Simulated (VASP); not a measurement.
# Ge, relaxation of the cell: which settings are enough?

Ge, P-1 (no. 2), 1 atom in the cell. PBE, relaxation of the cell; PAW potentials Ge_d (PBE set). VASP 6.6.1.

Wanted: cell lengths a, b, c within 0.2 %; volume within 0.4 %.

The series start from Relaxations run in a row: 2; Cutoff ENCUT (eV): 400; Force threshold EDIFFG (eV/Å): -0.01; Relaxation method: conjugate gradient, POTIM 0.5; Precision mode: Accurate. Each series keeps the choices made before it, and each single choice may use up half of a tolerance. Times cover all steps of a run.

## Relaxations run in a row

| Relaxations run in a row | Cell lengths a, b, c, largest deviation against the largest value | Volume (Å³/atom) | Time (s) |
|---|---|---|---|
| 1 | 0 % | 19.33 | 122 |
| 2 | 0 % | 19.33 | 126 |
| 3 (reference) | 0 % | 19.33 | 147 |

Chosen: 1, the loosest value from which every tighter one stays within half of the tolerance.

## Cutoff ENCUT (eV)

| Cutoff ENCUT (eV) | Cell lengths a, b, c, largest deviation against the largest value | Volume (Å³/atom) | Time (s) |
|---|---|---|---|
| 250 | 3.7 % | 17.94 | 63 |
| 300 | 0.33 % | 19.32 | 116 |
| 350 | 0.21 % | 19.39 | 109 |
| 400 | 0.35 % | 19.33 | 122 |
| 450 | 0.15 % | 19.39 | 154 |
| 500 | refused | refused | 151 |
| 550 | 0.043 % | 19.46 | 184 |
| 600 (reference) | 0 % | 19.45 | 200 |

Chosen: 550.

VASP's message at the runs that stop: VERY BAD NEWS! internal error in subroutineSGRCON:Found some non-integer element in rotation matrix 3.

## Force threshold EDIFFG (eV/Å)

| Force threshold EDIFFG (eV/Å) | Cell lengths a, b, c, largest deviation against the largest value | Volume (Å³/atom) | Time (s) |
|---|---|---|---|
| -0.05 | 0.17 % | 19.44 | 150 |
| -0.02 | 0.17 % | 19.44 | 149 |
| -0.01 | 0 % | 19.46 | 184 |
| -0.005 | 0 % | 19.46 | 189 |
| -0.002 (reference) | 0 % | 19.46 | 191 |

Chosen: -0.01.

## Relaxation method

| Relaxation method | Cell lengths a, b, c, largest deviation against the largest value | Volume (Å³/atom) | Time (s) |
|---|---|---|---|
| conjugate gradient, POTIM 0.5 | 0 % | 19.46 | 184 |
| conjugate gradient, POTIM 0.2 | 0.14 % | 19.46 | 143 |
| conjugate gradient, POTIM 1.0 | 0.086 % | 19.46 | 175 |
| quasi-Newton, POTIM 0.5 | 2.9 % | 19.43 | 271 |
| quasi-Newton, POTIM 0.5, at least 5 electronic steps | 2.6 % | 19.42 | 246 |
| velocity quench, POTIM 0.1 | 0.042 % | 19.46 | 162 |

Chosen: velocity quench, POTIM 0.1; it saves 21.9 s of 184, less than 30 %.

## Precision mode

| Precision mode | Cell lengths a, b, c, largest deviation against the largest value | Volume (Å³/atom) | Time (s) |
|---|---|---|---|
| Accurate | 0 % | 19.46 | 162 |
| Normal | 0.012 % | 19.46 | 112 |
| High | 0.045 % | 19.47 | 144 |

Chosen: Normal, the fastest of those that stay within half of the tolerance.

## All choices together

| Input | Cell lengths a, b, c, largest deviation against the largest value | Volume (Å³/atom) | Time (s) |
|---|---|---|---|
| EDIFF and PREC left to the program (naive) | no result | no result | 147 |
| chosen settings | 0.066 % | 19.46 | 112 |
| reference settings throughout | 0 % | 19.46 | 256 |

The tolerance is met.

Values of the reference run: Cell lengths a, b, c: 2.961, 2.838, 2.713 Å.

## The input

INCAR.step1:
```
SYSTEM = Ge
  PREC = Normal
  ENCUT = 550
  EDIFF = 1E-7
  ISMEAR = 1
  SIGMA = 0.1
  LREAL = .False.
  LASPH = .True.
  NELM = 100
  ALGO = Normal
  LWAVE = .False.
  LCHARG = .False.
  IBRION = 3
  NSW = 60
  ISIF = 3
  EDIFFG = -0.01
  POTIM = 0.1
  KPAR = 8
```

INCAR.step2, as INCAR.step1 but for:
```
- IBRION = 3
- NSW = 60
- ISIF = 3
- EDIFFG = -0.01
- POTIM = 0.1
+ NSW = 0
+ ISIF = 2
```

KPOINTS:
```
k-points
0
Gamma
  11 11 10
```

POSCAR.step1:
```
Ge
1.0
    1.4381200000     -2.6844420000     -0.0181120000
    1.4227980000      2.6762100000      0.0145810000
   -0.0034090000      0.0169610000      2.7631870000
Ge
1
Direct
    0.5000000000      0.5000000000      0.0000000000
```

POSCAR.step2:
```
Ge
1.0
    1.4842465346     -2.5617795979      0.0006755044
    1.3564208067      2.4908063481     -0.0007890424
    0.0000351445     -0.0013215543      2.7140528395
Ge
1
Direct
    0.5000000000      0.5000000000      0.0000000000
```

Commands (each step's output is kept before the next begins):
```
cat potpaw_PBE.64/Ge_d/POTCAR > POTCAR
cp INCAR.step1 INCAR
cp POSCAR.step1 POSCAR
mpirun -np 8 vasp_std > vasp.out
cp CONTCAR POSCAR
cp INCAR.step2 INCAR
cp POSCAR.step2 POSCAR
mpirun -np 8 vasp_std > vasp.out
```

Limits: the start was distorted on purpose (volume up by 6 %, random strain), so the space group given is the start's and not the crystal's.

The chosen input took VASP 6.6.1 112 s on 8 cores (Intel Xeon 6975P-C (Granite Rapids)), a shared host.

## An input that fails: cell relaxed at a low cutoff

It runs to its end, but against the unchanged starting input it is off by 6.1 % in the cell lengths a, b, c, 14 % in the volume.

Changes against the starting input:
```
(all steps)
- PREC = Accurate
- ENCUT = 400
+ PREC = Low
+ ENCUT = 250
(POSCAR.step3)
-    1.4760592258     -2.5542193933      0.0009355513
-    1.3569033065      2.4885995475      0.0002012054
-    0.0010452904     -0.0009115102      2.7082566523
+    1.3518666084     -2.4171723186     -0.0040167971
+    1.3315560495      2.4065384902      0.0035624274
+   -0.0005190364      0.0036137041      2.5737155499
-    0.5000000000      0.5000000000      0.0000000000
+    0.5000000000      0.5000000000      1.0000000000
```
